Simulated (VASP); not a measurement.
# Dynamics of CsGdMnSe3 at finite temperature, part 3 of 3

Wanted: temperature and structure of CsGdMnSe3 along a short trajectory. The start is a cell from a database of measured crystal structures.

VASP 6.6.1; PBE, spin-polarised from a ferromagnetic start, 4f electrons in the core; plane waves and PAW (Gd_3, Cs_sv, Se, Mn).

Still holding for the runs below: The data set Gd_3 holds the 4f electrons frozen in the core, so no f bands or f moments appear. The magnetic state follows from one typed start and may not be the lowest.

So far. Step 2 (Relax the host): The run ended after 21 ionic steps, 0.055 eV below its first step, once forces and stress met EDIFFG = -0.03.

## (3) Molecular dynamics (continued)

Parts of OUTCAR (step 3):

```text
 Found      1 irreducible k-points:

   k-points           NKPTS =      1   k-points in BZ     NKDIM =      1   number of bands    NBANDS=    132

   dimension x,y,z NGX =    32 NGY =   64 NGZ =   42
   dimension x,y,z NGXF=    64 NGYF=  128 NGZF=   84

   ENCUT  =  230.0 eV  16.90 Ry    4.11 a.u.  10.37 20.74 13.80*2*pi/ulx,y,z

   NELECT =     172.0000    total number of electrons

 E-fermi :   2.2058

 spin component 1
 k-point     1 :       0.0000    0.0000    0.0000
  band No.  band energies     occupation
    ...
     93       1.5159      0.99874
     94       1.7827      0.98357
     95       1.8273      0.97493
     96       1.9385      0.92994
     97       3.8325      0.00000
     98       3.8418      0.00000
     99       3.9922      0.00000
    100       4.0568      0.00000
    101       4.2619      0.00000
    102       4.3810      0.00000
    ...

 spin component 2
 k-point     1 :       0.0000    0.0000    0.0000
  band No.  band energies     occupation
    ...
     72       0.7786      1.00000
     73       0.8351      1.00000
     74       1.1023      0.99998
     75       1.1540      0.99996
     76       1.2049      0.99994
     77       2.4322      0.10072
     78       2.7091      0.00764
     79       2.7606      0.00465
     80       2.9133      0.00107
     81       3.1110      0.00016
    ...

  Total       -0.3958558     -7.4488318    -11.1763575     -4.9142959      3.8279606     -0.3665003
  in kB       -0.8211425    -15.4514665    -23.1836507    -10.1939579      7.9405209     -0.7602490
  external PRESSURE =     -13.1520866 kB  Pullay stress =       0.0000000 kB

  energy-cutoff  :      230.00
  volume of cell :      772.38
      direct lattice vectors                 reciprocal lattice vectors
     2.132672391 -8.110379436  0.000000000     0.234447636 -0.061649397  0.000000000
     4.265344782 16.220758873  0.000000000     0.117223818  0.030824698  0.000000000
     0.000000000  0.000000000 11.163586279     0.000000000  0.000000000  0.089576949

 POSITION                                       TOTAL-FORCE (eV/Angst)
 -----------------------------------------------------------------------------------
      6.33121      7.88207      0.01190         0.555912      0.906950     -0.675028
      4.20822     -0.00826     11.05935        -0.240058      1.286146      0.452561
      6.21135      7.74814      5.47967        -0.104730      0.580322      1.230178
      2.24627      8.23704      5.65136         0.232000      0.068168     -1.256158
      1.97292     -3.92427      2.61406         0.529682     -0.042006      0.047203
      4.55455      4.56520      2.81163        -0.432329     -0.662520      0.109687
      1.76657      3.69671      8.83003         0.436862     -0.053520     -0.356372
      3.98816     12.14846      8.70535         0.299150      0.225553     -0.236665
      2.23317      7.37501      2.77260        -0.463319     -0.672885      0.082119
      4.43371     15.45763      2.81605         0.208425     -0.194189     -0.841963
      2.13978     -7.26876      8.29461         0.148137     -0.653875      0.056140
      2.46705      9.19026      8.30352        -0.908872     -0.073563      0.250252
      2.35368     -1.87299     10.23524        -0.957406      0.488933     -0.322471
      4.02471      6.27700     10.86971         1.102200     -0.715716     -0.879462
      2.35858      2.04957      5.04624        -0.068969     -0.278030      0.214237
      4.58631      9.97294      4.67511        -0.684080     -0.679848     -0.025294
      2.04807      1.69252      0.58007         0.038413      0.162985      0.779076
      4.34442     10.24033      0.39715         0.054419     -1.505904      0.722359
      1.93997     -2.03869      5.97623         1.118931      0.761558      0.759303
      4.03911      6.03051      6.43363         0.250593      0.539333     -0.017645
      2.42330      0.80590      2.99915        -0.611669      0.142532     -0.773898
      4.32014      8.54871      2.54000         0.514136      1.544372      0.075427
      2.54369     -0.43036      8.02595        -1.436680     -0.826728      0.353606
      4.29084      7.52792      8.42165         0.425555     -0.396584      0.252316
 -----------------------------------------------------------------------------------
    total drift:                                0.006303     -0.048516     -0.000492

  FREE ENERGIE OF THE ION-ELECTRON SYSTEM (eV)
  ---------------------------------------------------
  free  energy   TOTEN  =      -127.1192212389 eV

  energy  without entropy=     -127.0267965422  energy(sigma->0) =     -127.07300889

[... 3 further parts left out ...]
```

Rows from the run:

| time (fs) | T (K) | potential (meV/atom) |
| --- | --- | --- |
| 2.0 | 1302 | 0.0 |
| 36.0 | 999 | 96.4 |
| 68.0 | 1196 | 139.4 |
| 102.0 | 969 | 158.0 |
| 134.0 | 854 | 163.2 |
| 168.0 | 975 | 168.8 |
| 202.0 | 1039 | 176.8 |
| 234.0 | 1078 | 178.4 |
| 268.0 | 1228 | 192.5 |
| 300.0 | 980 | 191.4 |
| 334.0 | 1178 | 183.3 |
| 368.0 | 1438 | 154.3 |
| 400.0 | 1212 | 168.9 |
| 434.0 | 1608 | 122.9 |
| 466.0 | 1299 | 131.9 |
| 500.0 | 1572 | 123.5 |

Mean square displacement at the end: Gd 0.070 Å², Cs 0.22 Å², Se 0.11 Å², Mn 0.14 Å².

Positions (Å) and forces (eV/Å) at 500.0 fs:

```xyz
24
Lattice="2.133 -8.110 0.000 4.265 16.221 0.000 0.000 0.000 11.164" Properties=species:S:1:pos:R:3:forces:R:3 pbc="T T T"
Gd    6.331    7.882    0.012    0.556    0.907   -0.675
Gd    4.208   -0.008   11.059   -0.240    1.286    0.453
Gd    6.211    7.748    5.480   -0.105    0.580    1.230
Gd    2.246    8.237    5.651    0.232    0.068   -1.256
Cs    1.973   -3.924    2.614    0.530   -0.042    0.047
Cs    4.555    4.565    2.812   -0.432   -0.663    0.110
Cs    1.767    3.697    8.830    0.437   -0.054   -0.356
Cs    3.988   12.148    8.705    0.299    0.226   -0.237
Se    2.233    7.375    2.773   -0.463   -0.673    0.082
Se    4.434   15.458    2.816    0.208   -0.194   -0.842
Se    2.140   -7.269    8.295    0.148   -0.654    0.056
Se    2.467    9.190    8.304   -0.909   -0.074    0.250
Se    2.354   -1.873   10.235   -0.957    0.489   -0.322
Se    4.025    6.277   10.870    1.102   -0.716   -0.879
Se    2.359    2.050    5.046   -0.069   -0.278    0.214
Se    4.586    9.973    4.675   -0.684   -0.680   -0.025
Se    2.048    1.693    0.580    0.038    0.163    0.779
Se    4.344   10.240    0.397    0.054   -1.506    0.722
Se    1.940   -2.039    5.976    1.119    0.762    0.759
Se    4.039    6.031    6.434    0.251    0.539   -0.018
Mn    2.423    0.806    2.999   -0.612    0.143   -0.774
Mn    4.320    8.549    2.540    0.514    1.544    0.075
Mn    2.544   -0.430    8.026   -1.437   -0.827    0.354
Mn    4.291    7.528    8.422    0.426   -0.397    0.252
```

This step gave:

```
electronic cycles                                 : 1052
electrons                                         : 172
moment of the cell, from the last line of the log : 19.77 μB
mean temperature over the second half             : 1252 K
mean potential energy over the second half        : -5.259 eV/atom
```

Second half of the stage. The pair distribution g(r) by r; read off at these points:

| r (Å) | Se-Se | Se-Gd | Se-Cs | Gd-Gd | Gd-Cs | Cs-Cs |
| --- | --- | --- | --- | --- | --- | --- |
| 0.04 | 0 | 0 | 0 | 0 | 0 | 0 |
| 0.30 | 0 | 0 | 0 | 0 | 0 | 0 |
| 0.56 | 0 | 0 | 0 | 0 | 0 | 0 |
| 0.73 | 0 | 0 | 0 | 0 | 0 | 0 |
| 0.99 | 0 | 0 | 0 | 0 | 0 | 0 |
| 1.24 | 0 | 0 | 0 | 0 | 0 | 0 |
| 1.50 | 0 | 0 | 0 | 0 | 0 | 0 |
| 1.67 | 0 | 0 | 0 | 0 | 0 | 0 |
| 1.93 | 0 | 0 | 0 | 0 | 0 | 0 |
| 2.19 | 0 | 0 | 0 | 0 | 0 | 0 |
| 2.44 | 0 | 0 | 0 | 0 | 0 | 0 |
| 2.61 | 0 | 2.25 | 0 | 0 | 0 | 0 |
| 2.87 | 0 | 7.25 | 0 | 0 | 0 | 0 |
| 3.13 | 0 | 2.72 | 0.525 | 0 | 0 | 0 |
| 3.39 | 0.109 | 0.814 | 2.28 | 0 | 0 | 0 |
| 3.56 | 0.517 | 0.184 | 3.14 | 0 | 0 | 0 |
| 3.81 | 1.97 | 0.193 | 2.37 | 0 | 0 | 4.04 |
| 4.07 | 3.19 | 0.028 | 2.20 | 2.54 | 0 | 1.35 |
| 4.16 | 3.49 | 0.027 | 2.11 | 3.40 | 1.14 | 1.30 |
| 4.33 | 2.46 | 0 | 0.822 | 2.54 | 0.224 | 0.897 |
| 4.50 | 2.15 | 0.023 | 0.3 | 1.94 | 1.25 | 1.11 |
| 4.76 | 0.784 | 0.392 | 0.681 | 0.495 | 1.61 | 2.23 |
| 5.01 | 0.681 | 1.32 | 0.334 | 0 | 2.84 | 0.111 |
| 5.27 | 0.426 | 1.48 | 0.454 | 1.92 | 2.22 | 0.403 |
| 5.44 | 0.525 | 1.81 | 0.552 | 0.756 | 2.46 | 0.851 |
| 5.70 | 0.757 | 0.92 | 0.776 | 0.517 | 1.25 | 2.07 |
| 5.96 | 0.798 | 0.947 | 0.658 | 0.789 | 1.18 | 1.18 |

From every step, with the plain mean of all displacements taken off; figures from the saved frames alone differ a little. The mean square displacement by time:

| time (fs) | Gd (Å²) | Cs (Å²) | Se (Å²) | Mn (Å²) |
| --- | --- | --- | --- | --- |
| 20 | 0.00935 | 0.0118 | 0.0204 | 0.0158 |
| 40 | 0.0373 | 0.0479 | 0.0619 | 0.0355 |
| 60 | 0.0863 | 0.109 | 0.0927 | 0.07 |
| 80 | 0.163 | 0.197 | 0.105 | 0.145 |
| 100 | 0.256 | 0.295 | 0.101 | 0.206 |
| 120 | 0.346 | 0.387 | 0.101 | 0.210 |
| 140 | 0.410 | 0.463 | 0.117 | 0.153 |
| 160 | 0.447 | 0.536 | 0.146 | 0.0955 |
| 180 | 0.455 | 0.592 | 0.179 | 0.0925 |
| 200 | 0.453 | 0.626 | 0.211 | 0.105 |
| 220 | 0.455 | 0.631 | 0.241 | 0.106 |
| 240 | 0.469 | 0.598 | 0.268 | 0.119 |
| 260 | 0.497 | 0.526 | 0.292 | 0.141 |
| 280 | 0.516 | 0.449 | 0.306 | 0.169 |
| 300 | 0.509 | 0.371 | 0.308 | 0.203 |
| 320 | 0.470 | 0.299 | 0.304 | 0.231 |
| 340 | 0.410 | 0.246 | 0.297 | 0.235 |
| 360 | 0.351 | 0.215 | 0.279 | 0.195 |
| 380 | 0.293 | 0.198 | 0.249 | 0.149 |
| 400 | 0.245 | 0.194 | 0.210 | 0.125 |
| 420 | 0.202 | 0.197 | 0.169 | 0.0954 |
| 440 | 0.160 | 0.205 | 0.136 | 0.0829 |
| 460 | 0.124 | 0.216 | 0.118 | 0.100 |
| 480 | 0.0964 | 0.226 | 0.107 | 0.120 |

## (4) Results

```json
{
 "stage 1 (csvr, 1200 to 1200 K)": "mean temperature over the second half 1252 K"
}
```

What this shows: Over the second half of the last stage the temperature averages 1252 K, against a target of 1200 K at its end. The stage lasts 498 fs, and over its second half the mean square displacements average 0.31 Å² for Gd, 0.28 Å² for Cs, 0.23 Å² for Se and 0.15 Å² for Mn. In the last stage all atoms vibrate about fixed places. The run is short and the cell small, so averages carry sampling noise and a crystal can overheat past its melting point. Pair distances beyond half the cell's width count periodic images.

Run times and hardware (VASP, PBE, spin-polarised, CsGdMnSe3), all on 4 MPI ranks of Intel Xeon 6975P-C (Granite Rapids), shared host:

| run | atoms | k-mesh | cutoff | wall time |
| --- | --- | --- | --- | --- |
| cell relaxation | 12 | 4×4×2 | 360 eV | 15 min |
| dynamics of 250 steps | 24 | 1×1×1 | 230 eV | 29 min |

[Lines on the potential files, build, host, timing and source positions are cut from VASP's logs without a mark.]

[Logs are printed without paths, hosts, clocks, repeated set-up lines and the standing remarks that a program may print on its own settings, such as how far it seeks lower states.]

[Hosts, paths, dates, database ids (printed as entryN), source tags and the programs' standing remarks are cut or masked in the printed files.]

[Runs that stopped without an error message from VASP are left out.]
